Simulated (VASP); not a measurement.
# HgTe (Coloradoite) (F-43m) in VASP: single point with PBEsol

Aim: the single point of HgTe (Coloradoite) with PBEsol.

All numbers are computed with VASP 6.6.1; they aren't measurements. Logs are shortened: lines on timing, memory, paths and dates and some standing lists are left out, and cuts for length are marked.

### Step 1. Starting point

The structure is cubic, space group F-43m (No. 216). The conventional cell has a = 6.429 Å, b = 6.429 Å, c = 6.429 Å, α = 90.00°, β = 90.00°, γ = 90.00°. Hg (site symmetry -43m) is surrounded by 4 Te at 2.78 Å. Te (site symmetry -43m) has 4 Hg at 2.78 Å as nearest neighbours.

### Step 2. Single point, PBEsol, non-collinear spin, zero start, spin-orbit coupling

The input, INCAR:

```
SYSTEM = HgTe
PREC = Accurate
ENCUT = 520
EDIFF = 1E-6
ISMEAR = -1
SIGMA = 0.05
LREAL = .False.
LASPH = .True.
NELM = 150
ALGO = Normal
ISIF = 2
LWAVE = .False.
LCHARG = .False.
LNONCOLLINEAR = .True.
MAGMOM = 0 0 0 0 0 0
LORBIT = 11
LSORBIT = .True.
GGA_COMPAT = .False.
LORBMOM = .True.
GGA = PS
NBANDS = 30
```

The input, KPOINTS:

```
Automatic mesh
0
Gamma
  6 6 6
  0 0 0
```

The input, POSCAR:

```
HgTe
1.0
    0.0000000000      3.2145000000      3.2145000000
    3.2145000000      0.0000000000      3.2145000000
    3.2145000000      3.2145000000      0.0000000000
Hg Te
1 1
Direct
    0.0000000000      0.0000000000      0.0000000000
    0.2500000000      0.2500000000      0.2500000000
```

Potentials or basis: VASP PAW PBE potentials, release 64 (Hg, Te).

Command:

```sh
cat potpaw_PBE.64/Hg/POTCAR potpaw_PBE.64/Te/POTCAR > POTCAR
mpirun -np 1 vasp_ncl > vasp.out
```

OUTCAR:

```text
SYSTEM = HgTe
   PREC = Accurate
   ENCUT = 520
   EDIFF = 1E-6
   ISMEAR = -1
   LREAL = .False.
   LASPH = .True.
   NELM = 150
   ISIF = 2
   LNONCOLLINEAR = .True.
   LORBIT = 11
   LSORBIT = .True.
   GGA = PS

 ion  position               nearest neighbor table
   1  0.000  0.000  0.000-   2 2.78   2 2.78   2 2.78   2 2.78
   2  0.250  0.250  0.250-   1 2.78   1 2.78   1 2.78   1 2.78

  LATTYP: Found a face centered cubic cell.
 ALAT       =     6.4290000000

  Lattice vectors:

 A1 = (   0.0000000000,   3.2145000000,   3.2145000000)
 A2 = (   3.2145000000,   0.0000000000,   3.2145000000)
 A3 = (   3.2145000000,   3.2145000000,   0.0000000000)

Analysis of symmetry for initial positions (statically):
=====================================================================
 Subroutine PRICEL returns:
 Original cell was already a primitive cell.

 Routine SETGRP: Setting up the symmetry group for a
 face centered cubic supercell.

 Subroutine GETGRP returns: Found 24 space group operations
 (whereof 24 operations were pure point group operations)
 out of a pool of 48 trial point group operations.

The static configuration has the point symmetry T_d .

Analysis of symmetry for dynamics (positions and initial velocities):
=====================================================================
 Subroutine PRICEL returns:
 Original cell was already a primitive cell.

 Routine SETGRP: Setting up the symmetry group for a
 face centered cubic supercell.

 Subroutine GETGRP returns: Found 24 space group operations
 (whereof 24 operations were pure point group operations)
 out of a pool of 48 trial point group operations.

The dynamic configuration has the point symmetry T_d .

Analysis of structural, dynamic, and magnetic symmetry:
=====================================================================
 Subroutine PRICEL returns:
 Original cell was already a primitive cell.

 Routine SETGRP: Setting up the symmetry group for a
 face centered cubic supercell.

 Subroutine GETGRP returns: Found 24 space group operations
 (whereof 24 operations were pure point group operations)
 out of a pool of 48 trial point group operations.

The overall configuration has the point symmetry T_d .

 Subroutine INISYM returns: Found 24 space group operations
 (whereof 24 operations are pure point group operations),
 and found     1 'primitive' translations

----------------------------------------------------------------------------------------

[... 897 lines left out ...]
 -----------------------------------------------------------------------------------
    total drift:                                0.000000      0.000000      0.000000

  FREE ENERGIE OF THE ION-ELECTRON SYSTEM (eV)
  ---------------------------------------------------
  free  energy   TOTEN  =        -4.7541938954 eV

  energy  without entropy=       -4.7534632913  energy(sigma->0) =       -4.75382859

 orbital moment (x)

 # of ion     p       d       tot
 ----------------------------------------
  1        -0.000   0.000   0.000
  2         0.000  -0.000   0.000
 ----------------------------------------
            0.000   0.000   0.000

 orbital moment (y)

 # of ion     p       d       tot
 ----------------------------------------
  1        -0.000  -0.000  -0.000
  2        -0.000  -0.000  -0.000
 ----------------------------------------
           -0.000  -0.000  -0.000

 orbital moment (z)

 # of ion     p       d       tot
 ----------------------------------------
  1         0.000   0.000   0.000
  2         0.000  -0.000  -0.000
 ----------------------------------------
            0.000  -0.000  -0.000

 Spin-Orbit-Coupling matrix elements

 Ion:    1  E_soc:     -0.6066860
 l=   1
     0.0000000    -0.0336213    -0.0336213
    -0.0336213     0.0000000    -0.0336213
    -0.0336213    -0.0336213     0.0000000
 l=   2
     0.0000000    -0.0134277     0.0000000    -0.0134277    -0.0540654
    -0.0134277     0.0000000    -0.0405491    -0.0134277    -0.0135164
     0.0000000    -0.0405491     0.0000000    -0.0405491     0.0000000
    -0.0134277    -0.0134277    -0.0405491     0.0000000    -0.0135164
    -0.0540654    -0.0135164     0.0000000    -0.0135164     0.0000000
 l=   3
     0.0000000     0.0000000     0.0000000     0.0000000     0.0000000     0.0000000     0.0000000
     0.0000000     0.0000000     0.0000000     0.0000000     0.0000000     0.0000000     0.0000000
     0.0000000     0.0000000     0.0000000     0.0000000     0.0000000     0.0000000     0.0000000
     0.0000000     0.0000000     0.0000000     0.0000000     0.0000000     0.0000000     0.0000000
     0.0000000     0.0000000     0.0000000     0.0000000     0.0000000     0.0000000     0.0000000
     0.0000000     0.0000000     0.0000000     0.0000000     0.0000000     0.0000000     0.0000000
     0.0000000     0.0000000     0.0000000     0.0000000     0.0000000     0.0000000     0.0000000

 Ion:    2  E_soc:     -0.2164159
 l=   1
     0.0000000    -0.0359161    -0.0359161
    -0.0359161     0.0000000    -0.0359161
    -0.0359161    -0.0359161     0.0000000
 l=   2
     0.0000000    -0.0000591     0.0000000    -0.0000591    -0.0000942
    -0.0000591     0.0000000    -0.0000706    -0.0000591    -0.0000235
     0.0000000    -0.0000706     0.0000000    -0.0000706     0.0000000
    -0.0000591    -0.0000591    -0.0000706     0.0000000    -0.0000235
    -0.0000942    -0.0000235     0.0000000    -0.0000235     0.0000000
 l=   3
     0.0000000     0.0000000     0.0000000     0.0000000     0.0000000     0.0000000     0.0000000
     0.0000000     0.0000000     0.0000000     0.0000000     0.0000000     0.0000000     0.0000000
     0.0000000     0.0000000     0.0000000     0.0000000     0.0000000     0.0000000     0.0000000
     0.0000000     0.0000000     0.0000000     0.0000000     0.0000000     0.0000000     0.0000000
     0.0000000     0.0000000     0.0000000     0.0000000     0.0000000     0.0000000     0.0000000
     0.0000000     0.0000000     0.0000000     0.0000000     0.0000000     0.0000000     0.0000000
     0.0000000     0.0000000     0.0000000     0.0000000     0.0000000     0.0000000     0.0000000

 total charge

# of ion       s       p       d       tot
------------------------------------------
    1        0.753   0.447   9.350  10.550
    2        1.369   1.972   0.036   3.376
--------------------------------------------------
tot          2.122   2.419   9.386  13.927

 magnetization (x)

# of ion       s       p       d       tot
------------------------------------------
    1        0.000   0.000  -0.000   0.000
    2        0.000   0.000  -0.000   0.000
--------------------------------------------------
tot          0.000   0.000  -0.000   0.000

 magnetization (y)

# of ion       s       p       d       tot
------------------------------------------
    1       -0.000   0.000   0.000   0.000
    2        0.000   0.000   0.000   0.000
--------------------------------------------------
tot         -0.000   0.000   0.000   0.000

 magnetization (z)

# of ion       s       p       d       tot
------------------------------------------
    1       -0.000   0.000  -0.000   0.000
    2       -0.000   0.000   0.000   0.000
--------------------------------------------------
tot         -0.000   0.000   0.000   0.000
```

OSZICAR:

```text
N       E                     dE             d eps       ncg     rms          rms(c)
DAV:   1     0.115555713834E+03    0.11556E+03   -0.78711E+03  1320   0.104E+03
DAV:   2     0.506525739142E+00   -0.11505E+03   -0.10932E+03  1476   0.257E+02
DAV:   3    -0.492750781240E+01   -0.54340E+01   -0.53917E+01  1546   0.550E+01
DAV:   4    -0.499385653297E+01   -0.66349E-01   -0.66313E-01  1618   0.557E+00
DAV:   5    -0.499492930815E+01   -0.10728E-02   -0.10728E-02  1580   0.666E-01    0.969E+00
DAV:   6    -0.476506223199E+01    0.22987E+00   -0.44935E-01  1446   0.101E+01    0.723E+00
DAV:   7    -0.475676852791E+01    0.82937E-02   -0.14303E-01  1464   0.265E+00    0.323E+00
DAV:   8    -0.475445045797E+01    0.23181E-02   -0.10879E-02  1464   0.121E+00    0.124E+00
DAV:   9    -0.475420002518E+01    0.25043E-03   -0.86772E-04  1458   0.255E-01    0.358E-01
DAV:  10    -0.475419330165E+01    0.67235E-05   -0.40157E-04  1506   0.259E-01    0.895E-02
DAV:  11    -0.475419052059E+01    0.27811E-05   -0.38335E-05  1464   0.869E-02    0.272E-02
DAV:  12    -0.475419395260E+01   -0.34320E-05   -0.18676E-05  1594   0.412E-02    0.220E-02
DAV:  13    -0.475419389535E+01    0.57250E-07   -0.12665E-06  1274   0.960E-03
   1 F= -.47541939E+01 E0= -.47538286E+01  d E =-.730604E-03  mag=     0.0000    -0.0000    -0.0000
```

It took 2.4 min on 1 thread of Intel Xeon Platinum 8259CL at 2.50GHz (Skylake/Cascade Lake), shared host; peak memory 0.4 GiB.

What came out:

| Property | Result |
| --- | --- |
| Free energy | -4.7542 eV |
| Pressure | 1.6 GPa |
| Net moment | 0.00 μB per cell |
| Valence electrons inside the program's atomic spheres | Hg 10.55; Te 3.38 |

Moments on the atoms (μB; x, y, z):
```
Hg  0.00 0.00 0.00
Te  0.00 0.00 0.00
```

Caveat: the PAW data sets were made with another functional, which shifts forces and pressure a little.
